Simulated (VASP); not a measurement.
# Si31S (a cell with a defect) in VASP: further runs

The runs below take Si31S (a cell with a defect) through single point, with r2SCAN, PBE.

All numbers are computed with VASP 6.6.1; they aren't measurements. Logs are shortened: lines on timing, memory, paths and dates and some standing lists are left out, and cuts for length are marked.

## Step 1: The cell of the first run

The cell holds a defect, 32 atoms: a = 9.474 Å, b = 9.474 Å, c = 9.474 Å, α = 109.47°, β = 109.47°, γ = 109.47°.

## Step 2: Single point, r2SCAN

File POSCAR:

```
Si31S
1.0
   -5.4697269702      5.4697269702      5.4697269702
    5.4697269702     -5.4697269702      5.4697269702
    5.4697269702      5.4697269702     -5.4697269702
Si S
31 1
Direct
   -0.0005056154     -0.0009248079      0.2500810506
   -0.0004915035      0.2497969021     -0.0005259722
   -0.0007817251      0.4988459133      0.7497951413
   -0.0007941856      0.7496341352      0.4993276530
    0.2498004415     -0.0008768334     -0.0004683660
    0.2486290780      0.2483362130      0.7484179761
    0.2387115889      0.4990451569      0.4991897348
    0.2484393887      0.7481399355      0.2484628064
    0.4992267104     -0.0013904186      0.7498920932
    0.4993737884      0.2384232037      0.4995881489
    0.4991899132      0.4992126403      0.2387078081
    0.4993806762      0.7496881542     -0.0007660026
    0.7495348304     -0.0012027238      0.4991902045
    0.7484196968      0.2483848359      0.2486769127
    0.7494736355      0.4987982827     -0.0008833259
    0.7597805192      0.7596214607      0.7599311735
   -0.0009738454     -0.0011685856      0.4991634375
   -0.0016368607      0.2481489028      0.2484250482
   -0.0011058191      0.4986984496     -0.0008881644
   -0.0000511770      0.7489049286      0.7492706437
    0.2487703966     -0.0015877653      0.2489164764
    0.2485886333      0.2484369602     -0.0014710554
    0.2495190739      0.4991631386      0.7500330798
    0.2492068339      0.7496781752      0.4992131408
    0.4990910894     -0.0011632888     -0.0007585868
    0.4990862155      0.2485966116      0.7499138628
    0.4990412973      0.7496780198      0.2489696099
    0.7493534586     -0.0001636802      0.7494710319
    0.7499193491      0.2489991230      0.4993502510
    0.7499669015      0.4991808588      0.2494084986
    0.7493266372      0.7491198971      0.0001534867
    0.4991206018      0.4991220309      0.4993198019
```

File INCAR.step1:

```
PREC = Accurate ; ENCUT = 440
ISMEAR = -1 ; SIGMA = 0.01
LREAL = Auto ; LASPH = True
NELM = 120 ; NBANDS = 87
GGA = PE ; ALGO = Normal
EDIFF = 1E-5 ; LWAVE = True
LCHARG = False ; GGA_COMPAT = False
```

File INCAR.step2:

```
PREC = Accurate ; ENCUT = 440
EDIFF = 1E-6 ; ISMEAR = -1
SIGMA = 0.01 ; LREAL = Auto
LASPH = True ; NELM = 120
ALGO = Normal ; ISIF = 2
LWAVE = False ; LCHARG = True
METAGGA = R2SCAN ; LMIXTAU = True
LELF = True ; LVHAR = True
NBANDS = 87 ; ISTART = 1
GGA_COMPAT = False
```

File KPOINTS:

```
Automatic mesh
0
Gamma
  1 1 1
  0.25 0.25 0.25
```

Potentials or basis: VASP PAW PBE potentials, release 64 (Si, S).

Launch:

```console
$ cat potpaw_PBE.64/Si/POTCAR potpaw_PBE.64/S/POTCAR > POTCAR
$ cp INCAR.step1 INCAR
$ mpirun -np 1 vasp_std > vasp.out
$ cp INCAR.step2 INCAR
$ mpirun -np 1 vasp_std > vasp.out
```

OUTCAR:

```text
PREC = Accurate
   ENCUT = 440
   EDIFF = 1E-6
   ISMEAR = -1
   LREAL = Auto
   LASPH = True
   NELM = 120
   ISIF = 2
   METAGGA = R2SCAN
   ISTART = 1

 ion  position               nearest neighbor table
   1  0.999  0.999  0.250-  17 2.36  21 2.37  18 2.37  31 2.37
   2  1.000  0.250  0.999-  19 2.36  22 2.37  18 2.37  28 2.37
   3  0.999  0.499  0.750-  19 2.36  29 2.37  20 2.37  23 2.37
   4  0.999  0.750  0.499-  17 2.36  30 2.37  20 2.37  24 2.37
   5  0.250  0.999  1.000-  25 2.36  21 2.37  22 2.37  20 2.37
   6  0.249  0.248  0.748-  17 2.36  26 2.37  23 2.37  22 2.37
[... 24 lines left out ...]
  31  0.749  0.749  0.000-  16 2.34  12 2.37   1 2.37  15 2.37
  32  0.499  0.499  0.499-   7 2.47  16 2.47  11 2.47  10 2.47

  LATTYP: Found a body centered cubic cell.
 ALAT       =    10.9394539404

  Lattice vectors:

 A1 = (  -5.4697269702,   5.4697269702,   5.4697269702)
 A2 = (   5.4697269702,  -5.4697269702,   5.4697269702)
 A3 = (   5.4697269702,   5.4697269702,  -5.4697269702)

Analysis of symmetry for initial positions (statically):
=====================================================================
 Subroutine PRICEL returns:
 Original cell was already a primitive cell.

 Routine SETGRP: Setting up the symmetry group for a
 body centered cubic supercell.

 Subroutine GETGRP returns: Found  1 space group operations
 (whereof  1 operations were pure point group operations)
 out of a pool of 48 trial point group operations.

The static configuration has the point symmetry C_1 .

Analysis of symmetry for dynamics (positions and initial velocities):
=====================================================================
 Subroutine PRICEL returns:
 Original cell was already a primitive cell.

 Routine SETGRP: Setting up the symmetry group for a
 body centered cubic supercell.

 Subroutine GETGRP returns: Found  1 space group operations
 (whereof  1 operations were pure point group operations)
 out of a pool of 48 trial point group operations.

The dynamic configuration has the point symmetry C_1 .

 Subroutine INISYM returns: Found  1 space group operations
 (whereof  1 operations are pure point group operations),
 and found     1 'primitive' translations

----------------------------------------------------------------------------------------

                                     Primitive cell

  volume of cell :     654.5713

  direct lattice vectors                    reciprocal lattice vectors
    -5.469726970  5.469726970  5.469726970     0.000000000  0.091412241  0.091412241
     5.469726970 -5.469726970  5.469726970     0.091412241  0.000000000  0.091412241
     5.469726970  5.469726970 -5.469726970     0.091412241  0.091412241  0.000000000

  length of vectors
     9.473845016  9.473845016  9.473845016     0.129276431  0.129276431  0.129276431

  position of ions in fractional coordinates (direct lattice)
     0.999494385  0.999075192  0.250081051
     0.999508496  0.249796902  0.999474028
     0.999218275  0.498845913  0.749795141
     0.999205814  0.749634135  0.499327653
     0.249800441  0.999123167  0.999531634
     0.248629078  0.248336213  0.748417976
[... 24 lines left out ...]
     0.749326637  0.749119897  0.000153487
     0.499120602  0.499122031  0.499319802

  ion indices of the primitive-cell ions
   primitive index   ion index
                 1           1
                 2           2
                 3           3
                 4           4
                 5           5
                 6           6
[... 24 lines left out ...]
                31          31
                32          32

----------------------------------------------------------------------------------------

 KPOINTS: Automatic mesh

Automatic generation of k-mesh.
 Grid dimensions read from file:
 generate k-points for:    1    1    1

 Generating k-lattice:

  Cartesian coordinates                     Fractional coordinates (reciprocal lattice)
     0.000000000  0.091412241  0.091412241     1.000000000  0.000000000  0.000000000
     0.091412241  0.000000000  0.091412241     0.000000000  1.000000000  0.000000000
     0.091412241  0.091412241  0.000000000     0.000000000  0.000000000  1.000000000

  Length of vectors
     0.129276431  0.129276431  0.129276431

  Shift w.r.t. Gamma in fractional coordinates (k-lattice)
     0.250000000  0.250000000  0.250000000

 Subroutine IBZKPT returns following result:
 ===========================================

 Found      1 irreducible k-points:

 Following reciprocal coordinates:
            Coordinates               Weight
  0.250000  0.250000  0.250000      2.000000
   k-points           NKPTS =      1   k-points in BZ     NKDIM =      1   number of bands    NBANDS=     87
   number of dos      NEDOS =    301   number of ions     NIONS =     32
   total plane-waves  NPLWV = 343000
   dimension x,y,z NGX =    70 NGY =   70 NGZ =   70
   dimension x,y,z NGXF=   140 NGYF=  140 NGZF=  140
   ions per type =              31   1
   NGX,Y,Z   is equivalent  to a cutoff of  12.28, 12.28, 12.28 a.u.
   NGXF,Y,Z  is equivalent  to a cutoff of  24.57, 24.57, 24.57 a.u.
 SYSTEM =  unknown system
   PREC   = accura    normal or accurate (medium, high low for compatibility)
   ISTART =      1    job   : 0-new  1-cont  2-samecut
   ICHARG =      0    charge: 1-file 2-atom 10-const
   ISPIN  =      1    spin polarized calculation?
   LNONCOLLINEAR =      F non collinear calculations
   LSORBIT =      F    spin-orbit coupling
   LASPH  =      T    aspherical Exc in radial PAW
   ENCUT  =  440.0 eV  32.34 Ry    5.69 a.u.  16.20 16.20 16.20*2*pi/ulx,y,z
   NELM   =    120;   NELMIN=  2; NELMDL=  0     # of ELM steps
   EDIFF  = 0.1E-05   stopping-criterion for ELM
   LREAL  =      T    real-space projection
   EDIFFG = 0.1E-04   stopping-criterion for IOM
   NSW    =      0    number of steps for IOM
   IBRION =     -1    ionic relax: 0-MD 1-quasi-New 2-CG
   NFREE  =      0    steps in history (QN), initial steepest desc. (CG)
   ISIF   =      2    stress and relaxation
   ISYM   =      2    0-nonsym 1-usesym 2-fastsym
   POTIM  = 0.5000    time-step for ionic-motion
   TEBEG  =    0.0;   TEEND  =   0.0 temperature during run
   PSTRESS=    0.0 pullay stress
   NELECT =     130.0000    total number of electrons
   NUPDOWN=      -1.0000    fix difference up-down
   EMIN   =  10.00;   EMAX   =-10.00  energy-range for DOS
   EFERMI =   0.00;   METHOD = LEGACY
   ISMEAR =    -1;   SIGMA  =   0.01  broadening in eV -4-tet -1-fermi 0-gaus
   EFERMI_NEDOS =   21; number of points for ismear=-14 and -15
   IALGO  =     38    algorithm
   IMIX   =      4    mixing-type and parameters
     AMIX     =   0.40;   BMIX     =  1.00
     AMIX_MAG =   1.60;   BMIX_MAG =  1.00
  volume/ion in A,a.u.               =      20.46       138.04
  Fermi-wavevector in a.u.,A,eV,Ry     =   0.955147  1.804966 12.412679  0.912306
  Thomas-Fermi vector in A             =   2.083958
   LORBIT       =      0    0 simple, 1 ext, 2 COOP (PROOUT), +10 PAW based schemes
   METAGGA = R2SCAN    functional components
   LHFCALC =     F    Hartree Fock is set to
   AEXX    =    0.0000 exact exchange contribution
   IVDW    =     0    specifies the selected vdW correction
   LEPSILON=     F    determine dielectric tensor
   LRPA    =     F    only Hartree local field effects (RPA)
 non-spin polarized calculation
  energy-cutoff  :      440.00
  volume of cell :      654.57
 maximum number of plane-waves:     13700
 NGX is ok and might be reduce to    64
   NGX = 33   NGY = 33   NGZ = 33

 number of electron     130.0000007 magnetization

 Free energy of the ion-electron system (eV)
  ---------------------------------------------------
  ext. energy  EPLUGINS =         0.00000000
  ---------------------------------------------------
  free energy    TOTEN  =      -276.52993093 eV

  energy without entropy =     -276.52993093  energy(sigma->0) =     -276.52993093

 E-fermi :   6.3484     XC(G=0):  -9.7709

 val. band max:        6.0865194704   @ k =   0.2500   0.2500   0.2500
 cond. band min:       7.0084206270   @ k =   0.2500   0.2500   0.2500
 fundamental gap:      0.9219011566
 Fermi energy:         6.3483850701

 k-point     1 :       0.2500    0.2500    0.2500
  band No.  band energies     occupation
      1      -9.2538      2.00000
      2      -6.0428      2.00000
      3      -6.0424      2.00000
      4      -6.0411      2.00000
      5      -5.5084      2.00000
      6      -4.1850      2.00000
[... 69 lines left out ...]
     76       7.3878      0.00000
     77       7.5961      0.00000
 [bands above 77 left out]

------------------------ aborting loop because EDIFF is reached ----------------------------------------

  FORCE on cell =-STRESS in cart. coord.  units (eV):
  Direction    XX          YY          ZZ          XY          YZ          ZX
  --------------------------------------------------------------------------------------
  -------------------------------------------------------------------------------------
  Total       -4.2070879     -4.1795890     -4.1944805      0.0001964     -0.0604782      0.0204935
  in kB      -10.2975815    -10.2302730    -10.2667226      0.0004806     -0.1480309      0.0501615
  external PRESSURE =     -10.2648590 kB  Pullay stress =       0.0000000 kB

 VOLUME and BASIS-vectors are now :
 -----------------------------------------------------------------------------
  energy-cutoff  :      440.00
  volume of cell :      654.57
      direct lattice vectors                 reciprocal lattice vectors
    -5.469726970  5.469726970  5.469726970     0.000000000  0.091412241  0.091412241
     5.469726970 -5.469726970  5.469726970     0.091412241  0.000000000  0.091412241
     5.469726970  5.469726970 -5.469726970     0.091412241  0.091412241  0.000000000

 POSITION                                       TOTAL-FORCE (eV/Angst)
 -----------------------------------------------------------------------------------
      1.36558      1.37017      9.56375        -0.003538     -0.018476      0.003449
      1.36613      9.56757      1.36651        -0.012069     -0.003706     -0.019954
      1.36427      6.83807      4.09283         0.001193      0.000242      0.011918
      1.36610      4.09627      6.83449        -0.008010      0.011171     -0.004836
      9.56576      1.36857      1.36411        -0.004273     -0.010537     -0.000969
      4.09204      4.09524     -1.37538         0.014511      0.006301     -0.005189
[... 24 lines left out ...]
     -0.00029      0.00197      8.19525        -0.028395     -0.009206     -0.003399
      2.73115      2.73114      2.72897         0.000718      0.001717      0.001310
 -----------------------------------------------------------------------------------
    total drift:                               -0.008198     -0.002061     -0.003951

  FREE ENERGIE OF THE ION-ELECTRON SYSTEM (eV)
  ---------------------------------------------------
  free  energy   TOTEN  =      -276.5299309256 eV

  energy  without entropy=     -276.5299309256  energy(sigma->0) =     -276.52993093
```

It took 4.4 min on 1 thread of Intel Xeon Platinum 8559C (Emerald Rapids), shared host; peak memory 0.74 GiB.

What came out:

```
Free energy            : -276.5299 eV
Pressure               : -1.0 GPa
Largest force          : 0.097 eV/Å
Band gap on the k mesh : 0.92 eV
```

Forces in eV/Å, atoms in the order of the input:
```
Si  -0.004 -0.018  0.003
Si  -0.012 -0.004 -0.020
Si   0.001  0.000  0.012
Si  -0.008  0.011 -0.005
Si  -0.004 -0.011 -0.001
Si   0.015  0.006 -0.005
Si   0.048 -0.056 -0.062
Si   0.012  0.005  0.006
Si   0.006 -0.016  0.014
Si  -0.058  0.048 -0.053
Si  -0.060 -0.051  0.052
Si  -0.005  0.004 -0.010
Si   0.006 -0.002  0.003
Si   0.003  0.008  0.013
Si   0.007  0.000  0.002
Si   0.050  0.059  0.057
Si   0.015  0.000  0.005
Si   0.008  0.029  0.017
Si   0.009 -0.005  0.015
Si   0.006 -0.013 -0.018
Si   0.005 -0.012  0.013
Si   0.006  0.022 -0.004
Si  -0.020 -0.004  0.001
Si  -0.020  0.012  0.004
Si   0.015 -0.004  0.005
Si   0.010 -0.009  0.015
Si   0.013  0.024 -0.021
Si  -0.025 -0.004 -0.013
Si   0.003 -0.013  0.002
Si   0.006  0.002 -0.026
Si  -0.028 -0.009 -0.003
S    0.001  0.002  0.001
```

Caveat: the k points lie up to 0.81 Å⁻¹ apart; the PAW data sets were made with another functional, which shifts forces and pressure a little.

## Step 3: Single point, r2SCAN

File POSCAR:

```
Si31S
1.0
   -5.4697269702      5.4697269702      5.4697269702
    5.4697269702     -5.4697269702      5.4697269702
    5.4697269702      5.4697269702     -5.4697269702
Si S
31 1
Direct
   -0.0002778253     -0.0003439857      0.2499136804
   -0.0003582406      0.2496426016     -0.0002911173
    0.0022719607      0.5008532229      0.7512089808
    0.0020442274      0.7508801111      0.5009392244
    0.2498087120     -0.0004756357     -0.0002767307
    0.2507983154      0.2505838222      0.7520635293
    0.2435085573      0.5008713099      0.5010219731
    0.2507846135      0.7518745261      0.2508138314
    0.5009053930      0.0019870566      0.7511765707
    0.5009393457      0.2433005878      0.5009422776
    0.5008856495      0.5007434264      0.2437864379
    0.5009587978      0.7508940239      0.0023160362
    0.7510729387      0.0020556374      0.5010522711
    0.7518845330      0.2505707246      0.2507605132
    0.7510990801      0.5008076801      0.0022248531
    0.7582478956      0.7580497816      0.7582861745
    0.0009097114      0.0007935096      0.5009654274
    0.0006998570      0.2475471995      0.2476673957
    0.0009330127      0.5007640701      0.0010040978
    0.0011483592      0.7476862950      0.7478643256
    0.2475735681      0.0005594918      0.2476250768
    0.2476037665      0.2474521881      0.0007927802
    0.2541199269      0.5007602662      0.7543722339
    0.2540065759      0.7541875363      0.5009846742
    0.5008427694      0.0006642969      0.0009976422
    0.5009627485      0.2538803917      0.7543104766
    0.5009464268      0.7540726743      0.2541793842
    0.7477577994      0.0009389594      0.7478887573
    0.7543530244      0.2539479053      0.5010155717
    0.7541394935      0.5007163565      0.2540692290
    0.7478470261      0.7476982455      0.0011861496
    0.5009178459      0.5007388008      0.5009585833
```

File INCAR.step1:

```
ALGO = Normal
EDIFF = 1E-5
ENCUT = 440
GGA = PE
GGA_COMPAT = F
ISMEAR = -1
LASPH = T
LCHARG = F
LREAL = Auto
LWAVE = T
NBANDS = 87
NELECT = 128.0
NELM = 120
PREC = Accurate
SIGMA = 0.01
```

File INCAR.step2:

```
ALGO = Normal
EDIFF = 1E-6
ENCUT = 440
GGA_COMPAT = F
ISIF = 2
ISMEAR = -1
ISTART = 1
LASPH = T
LCHARG = F
LMIXTAU = T
LREAL = Auto
LWAVE = F
METAGGA = R2SCAN
NBANDS = 87
NELECT = 128.0
NELM = 120
PREC = Accurate
SIGMA = 0.01
```

KPOINTS is that of step 2.

Potentials or basis: VASP PAW PBE potentials, release 64 (Si, S).

Launch:

```console
$ cat potpaw_PBE.64/Si/POTCAR potpaw_PBE.64/S/POTCAR > POTCAR
$ cp INCAR.step1 INCAR
$ mpirun -np 1 vasp_std > vasp.out
$ cp INCAR.step2 INCAR
$ mpirun -np 1 vasp_std > vasp.out
```

Wall time 4.5 min (1 thread of Intel Xeon Platinum 8559C (Emerald Rapids), shared host); peak memory 0.74 GiB.

Results (log left out):

| Property | Result |
| --- | --- |
| Free energy | -288.6908 eV |
| Largest force | 0.040 eV/Å |

Forces in eV/Å, atoms in the order of the input:
```
Si   0.003  0.006  0.002
Si   0.007  0.007  0.008
Si   0.004 -0.006 -0.007
Si   0.005 -0.004  0.001
Si   0.008  0.006  0.005
Si  -0.004 -0.004  0.003
Si   0.018 -0.018 -0.021
Si  -0.004  0.005 -0.008
Si  -0.003  0.006 -0.005
Si  -0.018  0.021 -0.017
Si  -0.023 -0.024  0.023
Si  -0.007 -0.004  0.008
Si  -0.008  0.007 -0.003
Si   0.003  0.000 -0.003
Si  -0.003 -0.004  0.003
Si   0.023  0.018  0.023
Si   0.000  0.000 -0.003
Si   0.011  0.005  0.003
Si  -0.001 -0.001  0.001
Si   0.010 -0.006 -0.009
Si   0.005  0.012  0.006
Si   0.006  0.004  0.011
Si  -0.006 -0.016  0.007
Si  -0.009  0.006 -0.014
Si  -0.002 -0.002  0.004
Si  -0.011 -0.006  0.005
Si  -0.010  0.005 -0.005
Si  -0.009  0.011 -0.005
Si   0.009 -0.007 -0.015
Si   0.005 -0.013 -0.003
Si  -0.004 -0.004  0.009
S    0.003  0.001 -0.002
```

Levels at points of the mesh, in eV from the Fermi level:
```
           k point  band 61  band 62  band 63  band 64  band 65  band 66  band 67  band 68
(0.25, 0.25, 0.25)    -0.30    -0.28    -0.28    -0.28     0.99     1.89     1.89     1.89
```

Caveat: the k points lie up to 0.81 Å⁻¹ apart; the cell carries a net charge on a neutralising background, which shifts energy and pressure; the cell is charged against a uniform background, so pressure and absolute levels hang on convention; the PAW data sets were made with another functional, which shifts forces and pressure a little.

(Part 1 of 2 ends here.)
